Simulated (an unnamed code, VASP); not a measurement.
# ZrSeBr in two plane-wave programs, part 2 of 2

One calculation is typed for both programs; each brings its own data sets and cutoff. How far apart do they land? The cell is invented: other elements were put on sites of a known structure type. It may not be a known or stable phase. The cell comes out of the VASP series on this material, whose earlier steps may have relaxed, scaled or displaced it; both programs get it as it stands.

VASP 6.6.1 and the unnamed code.

So far: The structure; VASP: zone-centre phonons, BLYP.

**3. The unnamed code: zone-centre phonons, BLYP**

Level of this step: the unnamed code beside VASP: Kohn-Sham DFT, plane waves, BLYP (unnamed code).

The unnamed code runs on its default PAW (the set named soft_2) files.

The same cell, functional (in two slightly different forms), mesh and smearing now go to the unnamed code, which takes its cutoff from its data sets.

input.yaml reads:

```yaml
crystal:
  lattice:
    - [5.0760089739, 0.0, 0.0]
    - [-2.538004487, 4.3959527212, 0.0]
    - [0.0, 0.0, 3.2121108523]
  atoms:
    - { symbol: Zr, position: [0.0, 0.0, 0.5] }
    - { symbol: Se, position: [0.33333333, 0.66666667, 0.0] }
    - { symbol: Br, position: [0.66666667, 0.33333333, 0.0] }
hamiltonian:
  xc: blyp
  pseudopotentials: { kind: paw }
kpoints:
  mp_grid: { grid: [9, 9, 12] }
scf:
  occupations: { method: methfessel_paxton, width: 0.2 }
phonons:
  method: dfpt
  qpoints: [[0, 0, 0]]
```

On the command line:

```console
$ dft run input.yaml --threads 4 --pin off --max-ram 9216MiB --backend cpu --events-out ev --progress --plain --runs-dir out
```

Numbers of over 12 decimals in the logs are rounded to 6 here.

Output:

```text
zone centre: on kpoints.mp_grid the ground state, and the responses unless they are solved on pairs of k-points, stand on 175 of the mesh's 972 k-points, reduced under 4 symmetry operations, with k and −k counted as one. Each operation leaves every solved displacement unchanged or reverses it
Engine: dft, aarch64-unknown-linux-gnu
Pseudopotentials: kind: paw
Pseudopotential: Zr, paw, valence charge 12, recommended cutoff 420 eV (normal), Zr.paw
Pseudopotential: Se, paw, valence charge 16, recommended cutoff 420 eV (normal), Se.paw
Pseudopotential: Br, paw, valence charge 7, recommended cutoff 420 eV (normal), Br.paw
Functional definition: BLYP
  parameter beta = 0.0042
  parameter a = 0.04918
  parameter b = 0.132
  parameter c = 0.2533
  parameter d = 0.349
  exchange = b88_x(beta = beta)
  correlation = lyp_c(a = a, b = b, c = c, d = d)
Crystal: 3 atoms, lattice volume = 71.675 Å³
Basis set: ecut = 420 eV, 1433 PW (Γ), exchange–correlation on 72×72×48 points (8 copies of the dense FFT grid, shifted against one another)
Bands: 22, of which v1, the nominal top of the filled ones, is band 18 counted from 1 (17 counted from 0)
Symmetry: 12 space group operations
k-points: 175 of 972 (irreducible under 4 space group operations, time reversal used)
Non-local potential: Zr, projectors of the file, l = 0: 3, l = 1: 2, l = 2: 2, l = 3: 2
Non-local potential: Se, projectors of the file, l = 0: 2, l = 1: 2, l = 2: 3, l = 3: 1
Non-local potential: Br, projectors of the file, l = 0: 2, l = 1: 2, l = 2: 2
PAW form: soft (Blöchl's): semilocal exchange-correlation on the pseudo side does not see the compensation charge
PAW frozen core: Zr, regenerated for the run's functional, and the local potential with it (the file was generated under x = pbe(κ = 0.804, μ = 0.219515), c = pbe(β = 0.066725))
PAW frozen core: Se, regenerated for the run's functional, and the local potential with it (the file was generated under x = pbe(κ = 0.804, μ = 0.219515), c = pbe(β = 0.066725))
PAW frozen core: Br, regenerated for the run's functional, and the local potential with it (the file was generated under x = pbe(κ = 0.804, μ = 0.219515), c = pbe(β = 0.066725))
PAW one-centre angular grid: Zr, 590 points (default); XC on 64 Gauss nodes
PAW one-centre angular grid: Se, 590 points (default); XC on 64 Gauss nodes
PAW one-centre angular grid: Br, 110 points (default); XC on 64 Gauss nodes
Initial density: superposition of atomic densities (neutral atoms: chi_scale 0, normalization atom), corrected by the library's trained network
Initial wavefunctions: pseudopotential atomic-orbital guess
Functional: x = b88, c = lyp
SCF iter   1: F=—  HF=-12471.431974 eV  |F-HF|=—  |Δ(HF+E_count)|=         —  Δρ=1.13e-2  dr2=1.02e-1  ethr=1.77e-3  ⟨swp⟩=5.6  Hψ=36332  notcnv=0
automatic band count: the SCF goes on with 26 bands, as 22 were too few: they end inside the smearing window of the response
preconditioner: auto → none  [metal: Δε(μ)=0.006 eV  Ē_g=9.327 eV  σ=0.200 eV  W_gap=0.02  n_scr=8 (ndim 8)  ℏωp=18.1 eV  f_vac=0.000  D(μ)=3.12/eV (n_scr^D=26)  sad-step TF]
SCF iter   2: F=—  HF=-12471.414740 eV  |F-HF|=—  |Δ(HF+E_count)|=   1.72e-2  S|Δr|=    0.00e0  Δρ=6.76e-3  dr2=3.97e-2  ethr=2.91e-4  ⟨swp⟩=1.1  Hψ=5975  notcnv=0
SCF iter   3: F=—  HF=-12471.406618 eV  |F-HF|=—  |Δ(HF+E_count)|=   8.12e-3  S|Δr|=    0.00e0  Δρ=8.61e-4  dr2=8.32e-4  ethr=1.14e-4  ⟨swp⟩=2.0  Hψ=5650  notcnv=0
SCF iter   4: F=—  HF=-12471.406515 eV  |F-HF|=—  |Δ(HF+E_count)|=   1.03e-4  S|Δr|=    0.00e0  Δρ=2.54e-4  dr2=3.10e-5  ethr=2.38e-6  ⟨swp⟩=2.0  Hψ=7045  notcnv=0
SCF iter   5: F=—  HF=-12471.406521 eV  |F-HF|=—  |Δ(HF+E_count)|=   6.32e-6  S|Δr|=    0.00e0  Δρ=5.22e-5  dr2=1.74e-6  ethr=8.86e-8  ⟨swp⟩=2.0  Hψ=7146  notcnv=0
SCF iter   6: F=—  HF=-12471.406522 eV  |F-HF|=—  |Δ(HF+E_count)|=   9.94e-7  S|Δr|=    0.00e0  Δρ=1.76e-5  dr2=2.54e-7  ethr=4.98e-9  ⟨swp⟩=2.0  Hψ=6490  notcnv=0
SCF iter   7: F=—  HF=-12471.406522 eV  |F-HF|=—  |Δ(HF+E_count)|=   5.07e-8  S|Δr|=    0.00e0  Δρ=4.59e-6  dr2=9.96e-9  ethr=7.27e-10  ⟨swp⟩=2.1  Hψ=5946  notcnv=0
SCF iter   8: F=—  HF=-12471.406522 eV  |F-HF|=—  |Δ(HF+E_count)|=   1.80e-8  S|Δr|=    0.00e0  Δρ=1.31e-6  dr2=1.25e-9  ethr=2.85e-11  ⟨swp⟩=2.1  Hψ=6478  notcnv=0
SCF iter   9: F=—  HF=-12471.406522 eV  |F-HF|=—  |Δ(HF+E_count)|=   1.19e-9  S|Δr|=    0.00e0  Δρ=3.12e-7  dr2=1.13e-10  ethr=3.58e-12  ⟨swp⟩=2.2  Hψ=6026  notcnv=0
SCF iter  10: F=-12471.406522 eV  HF=-12471.406522 eV  |F-HF|=3.64e-12  |Δ(HF+E_count)|=  4.00e-11  S|Δr|=    0.00e0  Δρ=4.57e-8  dr2=1.68e-12  ethr=1.00e-12  ⟨swp⟩=9.9  Hψ=25832  notcnv=0
SCF 1 converged in 10 iterations: F = -12471.406522 eV  dr2 = 1.68e-12
  greatest PAW one-centre occupation: 1.000 electrons in one spin orbital (limit 2), on the Se atom at site 1 (counted from 0), in its partial waves of l = 2
DFPT response loops at Γ: preconditioner auto → Kerker (q_TF=auto, 2.421 Å⁻¹) (partly filled bands, converged f_vac=0.000); β = 1.00, the filter's whole step (`scf.mixing.beta` (0.50) is not read by the response loops under this deck's `scf.mixing.preconditioner`; to damp them name `kerker` or `kerker_dos`, under which they read `scf.mixing.beta`, and type it under 1.00, their step now; both keys bind the ground state too); Broyden in place of MSR1
SCF converged after 10 iterations
Stability not checked: this state was not tested for a lower state beside it, because cold or Methfessel-Paxton smearing, or corrected tetrahedra, fill the levels in a way that the test cannot read (fill_not_monotonic; see scf.lower_state_search)
Free energy (F): -12471.406522 eV
Harris-Foulkes:  -12471.406522 eV  (|F-HF|=3.64e-12)
Internal energy: -12471.399799 eV  (E = F + TS)
E sigma→0 (E₀):  -12471.404841 eV
Entropy (-TS):   -0.006724 eV (-2.241 meV/atom)
Fermi energy:    11.027568 eV
--- Per-component energies (eV) ---
  E_band       = -470.443869
  E_kinetic    = 582.775461
  E_local      = -3340.968427  (includes V_loc(G=0)·N_el)
  E_nonlocal   = -445.098877
  E_hartree    = 1494.518269
  E_xc         = -523.873466
  E_vxc        = -382.513262  (∫ρ·V_xc dr)
  E_paw        = -7153.334475  (= ΣΔE_a)
  E_vpaw       = 126.325284  (= ΣTr[D̂ρ^β])
  E_aug_tail   = -0.000598  (compensation charges beyond the density's cutoff)
  E_ewald      = -3085.835778
  E_core_change = 0.418091  (= ΣΔE_core)
  E_smearing   = -0.006724  (= −TS)
  E_closure    = -0.000000  (closes the sum)
  Σ components = -12471.406522   (vs F -12471.406522, Δ=0.00e0)
--- Band table (eV; the first three rows and the last of 175) ---
  k-point 0: bands = [... 14 lower, 8.4575, 8.8353, 8.8890, 11.7986, 11.9568, 12.4514, 12.4514, 12.6566, ... 4 higher]
  k-point 1: bands = [... 14 lower, 8.4365, 8.4365, 9.0774, 11.2169, 12.3472, 12.3472, 12.4558, 12.6511, ... 4 higher]
  k-point 2: bands = [... 14 lower, 8.3716, 8.3716, 9.6874, 10.2717, 12.0867, 12.0867, 12.6317, 12.6317, ... 4 higher]
  k-point 174: bands = [... 14 lower, 6.5263, 8.9728, 10.5574, 11.0748, 11.3235, 11.5947, 12.0502, 12.4262, ... 4 higher]
--- Phonons (Γ-DFPT): 6 representative perturbations + reference, on 175 of 972 k-points (Σ response iterations 18) ---
  k mesh reduced under 4 symmetry operations, with k and −k counted as one. Each operation leaves every solved displacement unchanged or reverses it
  ASR residual: 2.107e-3 → 0.000e0 eV/Å²; symmetrization residual: 6.051e-6 eV/Å²
  ASR residual per site (eV/Å²): 1.64e-5 4.90e-4 2.11e-3
  Γ frequencies (cm⁻¹): -166.43 -125.89 -122.80 -122.80 0.00 0.00 0.00 178.01 178.01
  non-analytic LO–TO correction: not included (Born effective charges unavailable; polar crystals: no LO–TO splitting at Γ)
--- Phonons (arbitrary-q DFPT): 1 explicit q-point ---
  q = [0, 0, 0] (of the zone-centre solve; hermiticity 2.23e-6, symmetrization 2.22e-10): -166.43 -125.89 -122.80 -122.80 0.00 0.00 0.00 178.01 178.01
  sum rule: each row above includes the acoustic sum rule's correction from the zone centre's row sums; it moved no ω² by more than (2.68 cm⁻¹)²
```

The job ended after 56 s (4 threads of Arm Neoverse V2, shared host; peak memory 1.2 GiB; 3.5 min of CPU time).

**4. Differences**

Known differences besides the PAW data sets themselves: the data sets hold 35 valence electrons in the unnamed code (default PAW (the set named soft_2) files) and 25 in VASP; the cutoff is 420 eV in the unnamed code and 400 eV in VASP; the unnamed code makes its cores anew for this functional, VASP keeps those of its PBE data sets; VASP leaves aspherical gradient terms in its spheres out (LASPH is not set), the unnamed code keeps them; VASP's log shows a relativistic correction to its local exchange, the unnamed code's none. Total energies have different zeros and are not compared.

The two programs side by side:

| quantity | unnamed code | VASP | difference |
| --- | --- | --- | --- |
| mode 1 (cm⁻¹) | -166.4 | -157.8 | +5.48 % |
| mode 2 (cm⁻¹) | -125.9 | -124.7 | +0.94 % |
| mode 3 to 4 (cm⁻¹) | -122.8 | -122.0 | +0.66 % |
| mode 8 to 9 (cm⁻¹) | 178.0 | 179.0 | -0.53 % |

**5. What came out**

```json
{
 "difference in mode 1 (zone-centre phonons, BLYP)": "5.5 %"
}
```

In words: The difference in mode 1 is 5.5 % (zone-centre phonons, BLYP), beyond the 3 % picked in this series as the mark of a large difference. How closely two codes agree says nothing of how well the functional describes the real material.

[Lines on the potential files, build, host, timing and source positions are cut from VASP's logs without a mark.]

[Logs are printed without paths, hosts, clocks, repeated set-up lines and the standing remarks that a program may print on its own settings, such as how far it seeks lower states.]

[Hosts, paths, dates, database ids (printed as entryN), source tags and the programs' standing remarks are cut or masked in the printed files.]
